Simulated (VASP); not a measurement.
# InAs: what each functional gives, and what it costs, part 2 of 3

Aim: the band gap of InAs at many levels of theory on one cell, with the cost of each. LASPH is on for some levels and off for others; the table marks which. The start is a cell from a database of measured crystal structures.

VASP 6.6.1, plane waves and PAW; the level of theory is named at each step.

So far, least gap on mesh and path (eV): step 5 (bands, level r2SCAN, k 4×4×4) 0.207; step 6 (bands, level TB-mBJ, k 4×4×4) 0.729.

## (7) Bands with LAK, k 4×4×4

This step: LAK; plane waves and PAW (In_d, As) (VASP 6.6.1).

LAK is a meta-GGA built to open gaps without exact exchange.

Input file INCAR:

```
SYSTEM = InAs
PREC = Accurate
ENCUT = 400
EDIFF = 1E-06
NELM = 100
ISMEAR = 0
SIGMA = 0.02
LREAL = .FALSE.
ALGO = Normal
METAGGA = LAK
LASPH = .TRUE.
NBANDS = 21
LORBIT = 11
LWAVE = .FALSE.
LCHARG = .FALSE.
KPAR = 4
```

Input file POSCAR:

```
InAs
1.0
    0.0000000000      3.0290000000      3.0290000000
    3.0290000000      0.0000000000      3.0290000000
    3.0290000000      3.0290000000      0.0000000000
In As
1 1
Direct
    0.0000000000      0.0000000000      0.0000000000
    0.2500000000      0.2500000000      0.2500000000
```

Input file KPOINTS:

```
Automatic mesh
0
Gamma
4 4 4
0 0 0
```

Input file KPOINTS_OPT:

```
Line mode
16
Line-mode
Reciprocal
  0.00000000   0.00000000   0.00000000 GAMMA
  0.50000000   0.00000000   0.50000000 X

  0.50000000   0.00000000   0.50000000 X
  0.50000000   0.25000000   0.75000000 W

  0.50000000   0.25000000   0.75000000 W
  0.37500000   0.37500000   0.75000000 K

  0.37500000   0.37500000   0.75000000 K
  0.00000000   0.00000000   0.00000000 GAMMA

  0.00000000   0.00000000   0.00000000 GAMMA
  0.50000000   0.50000000   0.50000000 L

  0.50000000   0.50000000   0.50000000 L
  0.62500000   0.25000000   0.62500000 U

  0.62500000   0.25000000   0.62500000 U
  0.50000000   0.25000000   0.75000000 W

  0.50000000   0.25000000   0.75000000 W
  0.50000000   0.50000000   0.50000000 L

  0.50000000   0.50000000   0.50000000 L
  0.37500000   0.37500000   0.75000000 K

  0.62500000   0.25000000   0.62500000 U
  0.50000000   0.00000000   0.50000000 X
```

Potentials, in the order of the species: In_d and As (PBE family, release 64).

Run with:

```
> mpirun -np 4 vasp_std
```

Wall time 2.2 min (4 MPI ranks of AMD EPYC 7R43, shared host); peak memory 0.5 GiB; 8.7 min of CPU time.

At this level the cell is under a pressure of 4.9 GPa, so at these settings it is away from equilibrium.

The electronic bands at the labelled points (eV, zero at the valence-band top; v1 is the highest filled band, c1 the lowest empty one):

| point | v3 | v2 | v1 | c1 | c2 | c3 | c4 |
| --- | --- | --- | --- | --- | --- | --- | --- |
| Γ | 0.00 | 0.00 | 0.00 | 0.69 | 4.44 | 4.44 | 4.44 |
| 0.47 of the way | -3.29 | -1.31 | -1.31 | 2.89 | 3.38 | 6.64 | 6.64 |
| X | -5.80 | -2.34 | -2.34 | 2.04 | 2.59 | 10.04 | 10.23 |
| 0.47 of the way | -5.74 | -2.63 | -2.59 | 2.86 | 3.36 | 8.27 | 8.50 |
| W | -5.65 | -2.95 | -2.85 | 4.72 | 4.88 | 5.73 | 6.56 |
| 0.47 of the way | -5.65 | -3.16 | -2.40 | 3.54 | 4.89 | 6.64 | 7.26 |
| K | -5.66 | -3.26 | -1.96 | 2.64 | 4.85 | 8.04 | 8.09 |
| 0.47 of the way | -4.17 | -2.17 | -0.67 | 3.13 | 5.17 | 5.49 | 5.64 |
| Γ | 0.00 | 0.00 | 0.00 | 0.69 | 4.44 | 4.44 | 4.44 |
| 0.47 of the way | -3.32 | -0.52 | -0.52 | 1.96 | 5.13 | 5.13 | 5.57 |
| L | -5.74 | -1.00 | -1.00 | 1.65 | 5.20 | 5.20 | 7.48 |
| 0.47 of the way | -5.62 | -2.38 | -1.36 | 2.87 | 4.86 | 6.11 | 7.56 |
| U | -5.66 | -3.26 | -1.96 | 2.64 | 4.85 | 8.04 | 8.09 |
| 0.47 of the way | -5.65 | -3.18 | -2.32 | 3.35 | 4.88 | 6.83 | 7.40 |
| W | -5.65 | -2.95 | -2.85 | 4.72 | 4.88 | 5.73 | 6.56 |
| 0.47 of the way | -5.57 | -2.79 | -1.72 | 3.56 | 4.55 | 6.44 | 7.82 |
| L | -5.74 | -1.00 | -1.00 | 1.65 | 5.20 | 5.20 | 7.48 |
| 0.47 of the way | -5.62 | -2.38 | -1.36 | 2.87 | 4.86 | 6.11 | 7.56 |
| K | -5.66 | -3.26 | -1.96 | 2.64 | 4.85 | 8.04 | 8.09 |
| jump to U | -5.66 | -3.26 | -1.96 | 2.64 | 4.85 | 8.04 | 8.09 |
| 0.47 of the way | -5.76 | -2.78 | -2.23 | 2.34 | 3.30 | 8.98 | 9.28 |
| X | -5.80 | -2.34 | -2.34 | 2.04 | 2.59 | 10.04 | 10.23 |

Of the projections kept (In, As), the largest for each band there, as a share of the weight inside these atoms' spheres; weight between the spheres isn't counted:

| point | v3 | v2 | v1 | c1 | c2 | c3 | c4 |
| --- | --- | --- | --- | --- | --- | --- | --- |
| Γ | As 0.75 | As 0.75 | As 0.75 | In 0.55 | In 0.83 | In 0.83 | In 0.83 |
| X | In 0.74 | As 0.60 | As 0.60 | In 0.70 | In 0.66 | As 0.82 | In 0.56 |
| W | In 0.75 | As 0.60 | As 0.55 | As 0.68 | As 0.54 | In 0.73 | In 0.71 |
| K | In 0.73 | As 0.57 | As 0.61 | In 0.67 | As 0.54 | In 0.54 | In 0.55 |
| Γ | As 0.75 | As 0.75 | As 0.75 | In 0.55 | In 0.83 | In 0.83 | In 0.83 |
| L | In 0.65 | As 0.66 | As 0.66 | In 0.66 | In 0.72 | In 0.72 | As 0.66 |

The gap is 0.69 eV, direct at Γ. LDA gave none; this run took 6.0 times the core time.

## (8) Starting orbitals for the hybrid with PBE, k 4×4×4

This step: PBE; plane waves and PAW (In_d, As) (VASP 6.6.1).

A hybrid converges badly from random orbitals, so a cheap semilocal run writes a WAVECAR on the same mesh first.

Input file INCAR:

```
SYSTEM = InAs
PREC = Accurate
ENCUT = 400
EDIFF = 1E-05
NELM = 100
ISMEAR = 0
SIGMA = 0.02
LREAL = .FALSE.
ALGO = Normal
GGA = PE
NBANDS = 15
LORBIT = 11
LWAVE = .TRUE.
LCHARG = .FALSE.
KPAR = 4
```

POSCAR is that of step 7.

KPOINTS is that of step 7.

Run with:

```
> mpirun -np 4 vasp_std
```

It took 4.6 s on 4 MPI ranks; peak memory 0.46 GiB.

This step gave:

```
SCF cycles                             : 12
bands                                  : 15
free energy (TOTEN)                    : -7.541 eV
Fermi energy                           : 4.500 eV
pressure                               : 4.164 GPa
metallic, judged on the points sampled : yes
```

The run ends at a pressure of 4.16 GPa.

## (9) Bands with HSE06, k 4×4×4

This step: HSE06; plane waves and PAW (In_d, As) (VASP 6.6.1).

HSE06 mixes in a quarter of exact exchange at short range, at far higher cost; in semiconductors this cures much of the gap error, while metals seldom gain.

Input file INCAR:

```
SYSTEM = InAs
PREC = Accurate
ENCUT = 400
EDIFF = 1E-06
NELM = 100
ISMEAR = 0
SIGMA = 0.02
LREAL = .FALSE.
ALGO = Normal
LHFCALC = .TRUE.
AEXX = 0.25
GGA = PE
HFSCREEN = 0.2
LASPH = .TRUE.
NBANDS = 15
PRECFOCK = Fast
LORBIT = 11
LWAVE = .FALSE.
LCHARG = .FALSE.
KPAR = 4
```

POSCAR is that of step 8.

KPOINTS is that of step 8.

KPOINTS_OPT, as its differences from that of step 7:

```diff
@@ -1,3 +1,3 @@
 Line mode
-16
+6
 Line-mode
```

The run starts from files that an earlier step left in the folder.

Run with:

```
> mpirun -np 4 vasp_std
```

Elapsed: 6.1 min, on 4 MPI ranks; peak memory 0.91 GiB.

The k-mesh is coarse for exact exchange; levels may shift by about 0.1 eV on a finer one.

Electronic bands along the path, in eV, zero at the valence-band top; v1 is the highest filled band, c1 the lowest empty one:

| point | v3 | v2 | v1 | c1 | c2 | c3 | c4 |
| --- | --- | --- | --- | --- | --- | --- | --- |
| Γ | 0.00 | 0.00 | 0.00 | 0.57 | 4.69 | 4.69 | 4.69 |
| 0.40 of the way | -3.09 | -1.14 | -1.14 | 3.30 | 3.35 | 6.46 | 6.46 |
| X | -6.29 | -2.50 | -2.50 | 2.16 | 2.76 | 10.31 | 10.48 |
| 0.40 of the way | -6.24 | -2.75 | -2.72 | 2.80 | 3.36 | 8.93 | 9.12 |
| W | -6.12 | -3.17 | -3.06 | 5.01 | 5.15 | 5.90 | 6.87 |
| 0.40 of the way | -6.12 | -3.36 | -2.67 | 3.94 | 5.17 | 6.69 | 7.43 |
| K | -6.13 | -3.51 | -2.10 | 2.79 | 5.11 | 8.32 | 8.43 |
| 0.40 of the way | -4.96 | -2.69 | -0.91 | 3.36 | 5.75 | 5.86 | 6.06 |
| Γ | 0.00 | 0.00 | 0.00 | 0.57 | 4.69 | 4.69 | 4.69 |
| 0.40 of the way | -3.09 | -0.44 | -0.44 | 2.01 | 5.29 | 5.29 | 5.43 |
| L | -6.22 | -1.06 | -1.06 | 1.68 | 5.47 | 5.47 | 7.73 |
| 0.40 of the way | -6.12 | -2.30 | -1.36 | 2.84 | 5.06 | 6.18 | 7.98 |
| U | -6.13 | -3.51 | -2.10 | 2.79 | 5.11 | 8.32 | 8.43 |
| 0.40 of the way | -6.13 | -3.44 | -2.40 | 3.35 | 5.14 | 7.28 | 7.85 |
| W | -6.12 | -3.17 | -3.06 | 5.01 | 5.15 | 5.90 | 6.87 |
| 0.60 of the way | -6.09 | -2.51 | -1.52 | 3.17 | 4.86 | 6.44 | 7.99 |
| L | -6.22 | -1.06 | -1.06 | 1.68 | 5.47 | 5.47 | 7.73 |
| 0.40 of the way | -6.12 | -2.30 | -1.36 | 2.84 | 5.06 | 6.18 | 7.98 |
| K | -6.13 | -3.51 | -2.10 | 2.79 | 5.11 | 8.32 | 8.43 |
| jump to U | -6.13 | -3.51 | -2.10 | 2.79 | 5.11 | 8.32 | 8.43 |
| 0.40 of the way | -6.23 | -3.07 | -2.35 | 2.52 | 3.70 | 9.11 | 9.43 |
| X | -6.29 | -2.50 | -2.50 | 2.16 | 2.76 | 10.31 | 10.48 |

Of the projections kept (In, As), the largest for each band there, as a share of the weight inside these atoms' spheres; weight between the spheres isn't counted:

| point | v3 | v2 | v1 | c1 | c2 | c3 | c4 |
| --- | --- | --- | --- | --- | --- | --- | --- |
| Γ | As 0.76 | As 0.76 | As 0.76 | In 0.54 | In 0.82 | In 0.82 | In 0.82 |
| X | In 0.74 | As 0.62 | As 0.62 | In 0.68 | In 0.66 | As 0.82 | In 0.53 |
| W | In 0.75 | As 0.62 | As 0.57 | As 0.70 | As 0.54 | In 0.71 | In 0.71 |
| K | In 0.74 | As 0.59 | As 0.63 | In 0.66 | As 0.55 | In 0.57 | In 0.53 |
| Γ | As 0.76 | As 0.76 | As 0.76 | In 0.54 | In 0.82 | In 0.82 | In 0.82 |
| L | In 0.65 | As 0.68 | As 0.68 | In 0.65 | In 0.71 | In 0.71 | As 0.68 |

The gap is 0.57 eV, direct at Γ. LDA gave none; this run took 17 times the core time, on fewer points of the path.

## (10) Bands with HSEsol, k 4×4×4

This step: HSEsol; plane waves and PAW (In_d, As) (VASP 6.6.1).

HSEsol is the screened hybrid built on PBEsol.

INCAR, as its differences from that of step 9:

```diff
@@ -11,3 +11,3 @@
 AEXX = 0.25
-GGA = PE
+GGA = PS
 HFSCREEN = 0.2
```

POSCAR is that of step 9.

KPOINTS is that of step 9.

KPOINTS_OPT is that of step 9.

Run with:

```
> mpirun -np 4 vasp_std
```

It took 6 min on 4 MPI ranks; peak memory 0.9 GiB; 24 min of CPU time.

The electronic bands at the labelled points (eV, zero at the valence-band top; v1 is the highest filled band, c1 the lowest empty one):

| point | v3 | v2 | v1 | c1 | c2 | c3 | c4 |
| --- | --- | --- | --- | --- | --- | --- | --- |
| Γ | 0.00 | 0.00 | 0.00 | 0.45 | 4.63 | 4.63 | 4.63 |
| 0.40 of the way | -3.13 | -1.15 | -1.15 | 3.24 | 3.25 | 6.41 | 6.41 |
| X | -6.34 | -2.52 | -2.52 | 2.06 | 2.68 | 10.21 | 10.41 |
| 0.40 of the way | -6.29 | -2.78 | -2.75 | 2.71 | 3.29 | 8.86 | 9.04 |
| W | -6.18 | -3.20 | -3.09 | 4.93 | 5.11 | 5.82 | 6.77 |
| 0.40 of the way | -6.18 | -3.40 | -2.69 | 3.86 | 5.11 | 6.62 | 7.34 |
| K | -6.19 | -3.54 | -2.11 | 2.70 | 5.05 | 8.23 | 8.38 |
| 0.40 of the way | -5.01 | -2.72 | -0.92 | 3.29 | 5.66 | 5.79 | 6.01 |
| Γ | 0.00 | 0.00 | 0.00 | 0.45 | 4.63 | 4.63 | 4.63 |
| 0.40 of the way | -3.13 | -0.45 | -0.45 | 1.92 | 5.24 | 5.24 | 5.36 |
| L | -6.27 | -1.07 | -1.07 | 1.59 | 5.42 | 5.42 | 7.60 |
| 0.40 of the way | -6.17 | -2.33 | -1.37 | 2.77 | 4.99 | 6.13 | 7.90 |
| U | -6.19 | -3.54 | -2.11 | 2.70 | 5.05 | 8.23 | 8.38 |
| 0.40 of the way | -6.18 | -3.48 | -2.42 | 3.27 | 5.08 | 7.21 | 7.76 |
| W | -6.18 | -3.20 | -3.09 | 4.93 | 5.11 | 5.82 | 6.77 |
| 0.60 of the way | -6.15 | -2.54 | -1.53 | 3.10 | 4.78 | 6.39 | 7.91 |
| L | -6.27 | -1.07 | -1.07 | 1.59 | 5.42 | 5.42 | 7.60 |
| 0.40 of the way | -6.17 | -2.33 | -1.37 | 2.77 | 4.99 | 6.13 | 7.90 |
| K | -6.19 | -3.54 | -2.11 | 2.70 | 5.05 | 8.23 | 8.38 |
| jump to U | -6.19 | -3.54 | -2.11 | 2.70 | 5.05 | 8.23 | 8.38 |
| 0.40 of the way | -6.28 | -3.10 | -2.37 | 2.43 | 3.63 | 9.03 | 9.38 |
| X | -6.34 | -2.52 | -2.52 | 2.06 | 2.68 | 10.21 | 10.41 |

Of the projections kept (In, As), the largest for each band there, as a share of the weight inside these atoms' spheres; weight between the spheres isn't counted:

| point | v3 | v2 | v1 | c1 | c2 | c3 | c4 |
| --- | --- | --- | --- | --- | --- | --- | --- |
| Γ | As 0.76 | As 0.76 | As 0.76 | In 0.53 | In 0.82 | In 0.82 | In 0.82 |
| X | In 0.74 | As 0.62 | As 0.62 | In 0.68 | In 0.66 | As 0.82 | In 0.53 |
| W | In 0.75 | As 0.62 | As 0.57 | As 0.71 | As 0.54 | In 0.71 | In 0.71 |
| K | In 0.74 | As 0.59 | As 0.63 | In 0.66 | As 0.55 | In 0.56 | In 0.53 |
| Γ | As 0.76 | As 0.76 | As 0.76 | In 0.53 | In 0.82 | In 0.82 | In 0.82 |
| L | In 0.65 | As 0.68 | As 0.68 | In 0.65 | In 0.71 | In 0.71 | As 0.68 |

The gap is 0.45 eV, direct at Γ. LDA gave none; this run took 16 times the core time, on fewer points of the path.

## (11) Bands with PBE + SOC

This step: PBE, spin-orbit coupling; plane waves and PAW (In_d, As) (VASP 6.6.1).

Spin-orbit coupling needs spinors and the noncollinear program, where each band holds one electron.

Input file INCAR:

```
SYSTEM = InAs
PREC = Accurate
ENCUT = 400
EDIFF = 1E-06
NELM = 100
ISMEAR = 0
SIGMA = 0.02
LREAL = .FALSE.
ALGO = Normal
GGA = PE
LNONCOLLINEAR = .TRUE.
MAGMOM = 0 0 0 0 0 0
NBANDS = 30
GGA_COMPAT = .FALSE.
LASPH = .TRUE.
LSORBIT = .TRUE.
LORBIT = 11
LWAVE = .FALSE.
LCHARG = .FALSE.
KPAR = 4
```

POSCAR is that of step 10.

Input file KPOINTS:

```
Automatic mesh
0
Gamma
6 6 6
0 0 0
```

KPOINTS_OPT, as its differences from that of step 10:

```diff
@@ -1,3 +1,3 @@
 Line mode
-6
+16
 Line-mode
```

Run with:

```
> mpirun -np 4 vasp_ncl
```

Wall time 1.9 min (4 MPI ranks); peak memory 1 GiB.

LASPH is on here and off in scalar runs of this session, so a comparison with those holds both changes. At this level the cell is under a pressure of 3.6 GPa, so at these settings it is away from equilibrium.

The electronic bands at the labelled points (eV, zero at the Fermi level; # counts the bands kept in this run):

| point | #3 | #4 | #5 | #6 | #7 | #8 | #9 | #10 |
| --- | --- | --- | --- | --- | --- | --- | --- | --- |
| Γ | -0.34 | -0.34 | 0.00 | 0.00 | 0.00 | 0.00 | 3.48 | 3.48 |
| 0.47 of the way | -1.46 | -1.46 | -1.38 | -1.38 | 2.26 | 2.26 | 2.61 | 2.61 |
| X | -2.43 | -2.43 | -2.42 | -2.42 | 1.44 | 1.44 | 1.95 | 1.95 |
| 0.47 of the way | -2.76 | -2.74 | -2.69 | -2.64 | 2.22 | 2.29 | 2.66 | 2.73 |
| W | -3.09 | -3.03 | -3.00 | -2.90 | 3.97 | 4.15 | 4.17 | 4.20 |
| 0.47 of the way | -3.26 | -3.26 | -2.52 | -2.49 | 2.88 | 2.89 | 4.15 | 4.22 |
| K | -3.37 | -3.36 | -2.05 | -2.05 | 2.00 | 2.00 | 4.12 | 4.17 |
| 0.47 of the way | -2.31 | -2.30 | -0.78 | -0.77 | 2.28 | 2.31 | 4.41 | 4.58 |
| Γ | -0.34 | -0.34 | 0.00 | 0.00 | 0.00 | 0.00 | 3.48 | 3.48 |
| 0.47 of the way | -0.75 | -0.75 | -0.52 | -0.51 | 1.13 | 1.13 | 4.31 | 4.31 |
| L | -1.22 | -1.22 | -0.97 | -0.97 | 0.83 | 0.83 | 4.47 | 4.47 |
| 0.47 of the way | -2.55 | -2.53 | -1.46 | -1.45 | 2.12 | 2.13 | 4.19 | 4.22 |
| U | -3.37 | -3.36 | -2.05 | -2.05 | 2.00 | 2.00 | 4.12 | 4.17 |
| 0.47 of the way | -3.29 | -3.28 | -2.43 | -2.40 | 2.69 | 2.70 | 4.14 | 4.21 |
| W | -3.09 | -3.03 | -3.00 | -2.90 | 3.97 | 4.15 | 4.17 | 4.20 |
| 0.47 of the way | -2.94 | -2.93 | -1.84 | -1.81 | 2.78 | 2.80 | 3.91 | 3.97 |
| L | -1.22 | -1.22 | -0.97 | -0.97 | 0.83 | 0.83 | 4.47 | 4.47 |
| 0.47 of the way | -2.55 | -2.53 | -1.46 | -1.45 | 2.12 | 2.13 | 4.19 | 4.22 |
| K | -3.37 | -3.36 | -2.05 | -2.05 | 2.00 | 2.00 | 4.12 | 4.17 |
| jump to U | -3.37 | -3.36 | -2.05 | -2.05 | 2.00 | 2.00 | 4.12 | 4.17 |
| 0.47 of the way | -2.88 | -2.87 | -2.31 | -2.31 | 1.71 | 1.74 | 2.64 | 2.66 |
| X | -2.43 | -2.43 | -2.42 | -2.42 | 1.44 | 1.44 | 1.95 | 1.95 |

Of the projections kept (In, As), the largest for each band there, as a share of the weight inside these atoms' spheres; weight between the spheres isn't counted:

| point | #3 | #4 | #5 | #6 | #7 | #8 | #9 | #10 |
| --- | --- | --- | --- | --- | --- | --- | --- | --- |
| Γ | In 0.54 | In 0.54 | As 0.78 | As 0.78 | As 0.78 | As 0.78 | In 0.82 | In 0.82 |
| X | As 0.64 | As 0.64 | As 0.61 | As 0.61 | In 0.69 | In 0.69 | In 0.62 | In 0.62 |
| W | As 0.63 | As 0.56 | As 0.62 | As 0.58 | As 0.58 | As 0.58 | As 0.71 | As 0.68 |
| K | As 0.58 | As 0.60 | As 0.63 | As 0.63 | In 0.65 | In 0.64 | As 0.58 | As 0.56 |
| Γ | In 0.54 | In 0.54 | As 0.78 | As 0.78 | As 0.78 | As 0.78 | In 0.82 | In 0.82 |
| L | As 0.68 | As 0.68 | As 0.69 | As 0.69 | In 0.64 | In 0.64 | In 0.70 | In 0.70 |

There is no gap at this level: valence and conduction bands touch or overlap by little, or lie apart by less than the smearing. Semilocal levels underestimate gaps, so a small one may be lost here.

## (12) Starting orbitals for the hybrid with PBE + SOC

Again a semilocal start for the hybrid that follows.

INCAR, as its differences from that of step 11:

```diff
@@ -3,3 +3,3 @@
 ENCUT = 400
-EDIFF = 1E-06
+EDIFF = 1E-05
 NELM = 100
@@ -17,3 +17,3 @@
 LORBIT = 11
-LWAVE = .FALSE.
+LWAVE = .TRUE.
 LCHARG = .FALSE.
```

POSCAR is that of step 11.

Input file KPOINTS:

```
Automatic mesh
0
Gamma
4 4 4
0 0 0
```

Run with:

```
> mpirun -np 4 vasp_ncl
```

Elapsed: 20 s, on 4 MPI ranks; peak memory 0.83 GiB.

At this level the cell is under a pressure of 4.1 GPa, so at these settings it is away from equilibrium.

This step gave:

```yaml
irreducible_k_points: 10
free_energy_toten: -7.595 eV
energy_at_zero_smearing: -7.594 eV
fermi_energy: 4.603 eV
pressure: 4.127 GPa
```

On-site spin-orbit energy by atom:

| atom | on-site spin-orbit energy (eV) |
| --- | --- |
| In1 | -0.0734 |
| As2 | -0.0278 |

## (13) Bands with HSE06 + SOC

This step: HSE06, spin-orbit coupling; plane waves and PAW (In_d, As) (VASP 6.6.1).

Input file INCAR:

```
SYSTEM = InAs
PREC = Accurate
ENCUT = 400
EDIFF = 1E-06
NELM = 100
ISMEAR = 0
SIGMA = 0.02
LREAL = .FALSE.
ALGO = Normal
LHFCALC = .TRUE.
AEXX = 0.25
GGA = PE
HFSCREEN = 0.2
LASPH = .TRUE.
LNONCOLLINEAR = .TRUE.
MAGMOM = 0 0 0 0 0 0
NBANDS = 30
GGA_COMPAT = .FALSE.
LSORBIT = .TRUE.
PRECFOCK = Fast
LORBIT = 11
LWAVE = .FALSE.
LCHARG = .FALSE.
KPAR = 4
```

POSCAR is that of step 12.

KPOINTS is that of step 12.

KPOINTS_OPT, as its differences from that of step 11:

```diff
@@ -1,3 +1,3 @@
 Line mode
-16
+6
 Line-mode
```

The run starts from files that an earlier step left in the folder.

Run with:

```
> mpirun -np 4 vasp_ncl
```

Run time: 33 min. Hardware: 4 MPI ranks; peak memory 1.2 GiB.

The electronic bands at the labelled points (eV, zero at the valence-band top; v1 is the highest filled band, c1 the lowest empty one):

| point | v4 | v3 | v2 | v1 | c1 | c2 | c3 | c4 |
| --- | --- | --- | --- | --- | --- | --- | --- | --- |
| Γ | 0.00 | 0.00 | 0.00 | 0.00 | 0.44 | 0.44 | 4.26 | 4.26 |
| 0.40 of the way | -1.33 | -1.33 | -1.21 | -1.21 | 3.17 | 3.17 | 3.22 | 3.22 |
| X | -2.64 | -2.64 | -2.63 | -2.63 | 2.03 | 2.03 | 2.64 | 2.64 |
| 0.40 of the way | -2.91 | -2.89 | -2.85 | -2.80 | 2.64 | 2.71 | 3.21 | 3.27 |
| W | -3.35 | -3.25 | -3.24 | -3.12 | 4.83 | 4.88 | 5.00 | 5.10 |
| 0.40 of the way | -3.50 | -3.49 | -2.80 | -2.77 | 3.80 | 3.82 | 5.01 | 5.09 |
| K | -3.64 | -3.63 | -2.22 | -2.22 | 2.66 | 2.67 | 4.96 | 5.01 |
| 0.40 of the way | -2.82 | -2.82 | -1.04 | -1.02 | 3.21 | 3.25 | 5.53 | 5.67 |
| Γ | 0.00 | 0.00 | 0.00 | 0.00 | 0.44 | 0.44 | 4.26 | 4.26 |
| 0.40 of the way | -0.70 | -0.70 | -0.44 | -0.43 | 1.88 | 1.88 | 5.01 | 5.01 |
| L | -1.32 | -1.32 | -1.05 | -1.05 | 1.56 | 1.56 | 5.26 | 5.26 |
| 0.40 of the way | -2.44 | -2.43 | -1.48 | -1.48 | 2.72 | 2.72 | 4.92 | 4.95 |
| U | -3.64 | -3.63 | -2.22 | -2.22 | 2.66 | 2.67 | 4.96 | 5.01 |
| 0.40 of the way | -3.57 | -3.57 | -2.53 | -2.51 | 3.21 | 3.23 | 4.99 | 5.05 |
| W | -3.35 | -3.25 | -3.24 | -3.12 | 4.83 | 4.88 | 5.00 | 5.10 |
| 0.60 of the way | -2.65 | -2.64 | -1.65 | -1.62 | 3.04 | 3.05 | 4.71 | 4.75 |
| L | -1.32 | -1.32 | -1.05 | -1.05 | 1.56 | 1.56 | 5.26 | 5.26 |
| 0.40 of the way | -2.44 | -2.43 | -1.48 | -1.48 | 2.72 | 2.72 | 4.92 | 4.95 |
| K | -3.64 | -3.63 | -2.22 | -2.22 | 2.66 | 2.67 | 4.96 | 5.01 |
| jump to U | -3.64 | -3.63 | -2.22 | -2.22 | 2.66 | 2.67 | 4.96 | 5.01 |
| 0.40 of the way | -3.21 | -3.19 | -2.48 | -2.48 | 2.38 | 2.41 | 3.57 | 3.59 |
| X | -2.64 | -2.64 | -2.63 | -2.63 | 2.03 | 2.03 | 2.64 | 2.64 |

Of the projections kept (In, As), the largest for each band there, as a share of the weight inside these atoms' spheres; weight between the spheres isn't counted:

| point | v4 | v3 | v2 | v1 | c1 | c2 | c3 | c4 |
| --- | --- | --- | --- | --- | --- | --- | --- | --- |
| Γ | As 0.77 | As 0.77 | As 0.77 | As 0.77 | In 0.54 | In 0.54 | In 0.82 | In 0.82 |
| X | As 0.63 | As 0.63 | As 0.61 | As 0.61 | In 0.68 | In 0.68 | In 0.66 | In 0.66 |
| W | As 0.63 | As 0.57 | As 0.62 | As 0.58 | As 0.63 | As 0.70 | As 0.56 | As 0.54 |
| K | As 0.58 | As 0.60 | As 0.63 | As 0.63 | In 0.66 | In 0.66 | As 0.55 | As 0.54 |
| Γ | As 0.77 | As 0.77 | As 0.77 | As 0.77 | In 0.54 | In 0.54 | In 0.82 | In 0.82 |
| L | As 0.68 | As 0.68 | As 0.68 | As 0.68 | In 0.65 | In 0.65 | In 0.71 | In 0.71 |

The gap is 0.44 eV, direct at Γ. Against HSE06 that is -0.12 eV; this run took 5.4 times the core time.

(Continued in part 3 of 3.)

[Lines on the potential files, build, host, timing and source positions are cut from VASP's logs without a mark.]

[Logs are printed without paths, hosts, clocks, repeated set-up lines and the standing remarks that a program may print on its own settings, such as how far it seeks lower states.]

[Hosts, paths, dates, database ids (printed as entryN), source tags and the programs' standing remarks are cut or masked in the printed files.]

[A measured line is paired with the nearest computed mode of its activity, which favours agreement.]

[In band tables of VASP the shares of atoms and orbitals are scaled to a sum of 1 inside the atoms' spheres.]
